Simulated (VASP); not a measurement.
A run of VASP 6.6.1 is set up as follows.

The input INCAR:

```
PREC = Accurate ; ENCUT = 520
EDIFF = 1E-7 ; ISMEAR = -1
SIGMA = 0.05 ; LREAL = False
LASPH = True ; NELM = 150
ALGO = Normal ; ISIF = 2
LWAVE = False ; LCHARG = False
ISPIN = 2 ; MAGMOM = 2 0 0 0
LORBIT = 11 ; LMAXMIX = 6
GGA = PE ; NBANDS = 26
```

KPOINTS

```
regular mesh
0
Gamma
  6 6 6
```

Contents of POSCAR:

```
PrAs3
1.0
    4.4686140000      0.0000000000      0.0000000000
    0.0000000000      4.4686140000      0.0000000000
    0.0000000000      0.0000000000      4.4686140000
Pr As
1 3
Direct
    0.0000000000      0.0000000000      0.0000000000
    0.5000000000      0.5000000000      0.0000000000
    0.5000000000      0.0000000000      0.5000000000
    0.0000000000      0.5000000000      0.5000000000
```

Potentials or basis: VASP PAW PBE potentials, release 64 (Pr, As).

Command:

```bash
$ cat potpaw_PBE.64/Pr/POTCAR potpaw_PBE.64/As/POTCAR > POTCAR
$ mpirun -np 1 vasp_std > vasp.out
```

Q: Estimate the net moment.

A: 0.00 μB per cell.

Q: What does it give for the band gap on the k mesh?

A: None (metal or under the smearing width).

Caveat: the magnetic or orbital state may not be the lowest; spin-orbit coupling is left out, which moves the levels of the heavy elements; without U or exact exchange the f levels are misplaced, which can close gaps and shift moments and volumes. The state reached can hang on the start; a lower one may exist.

Run time: the PBE single point behind this (4 atoms in its input) needed 8.2 min of wall time on one MPI rank of AMD EPYC 7571. The host was shared with other jobs, which can slow a run.
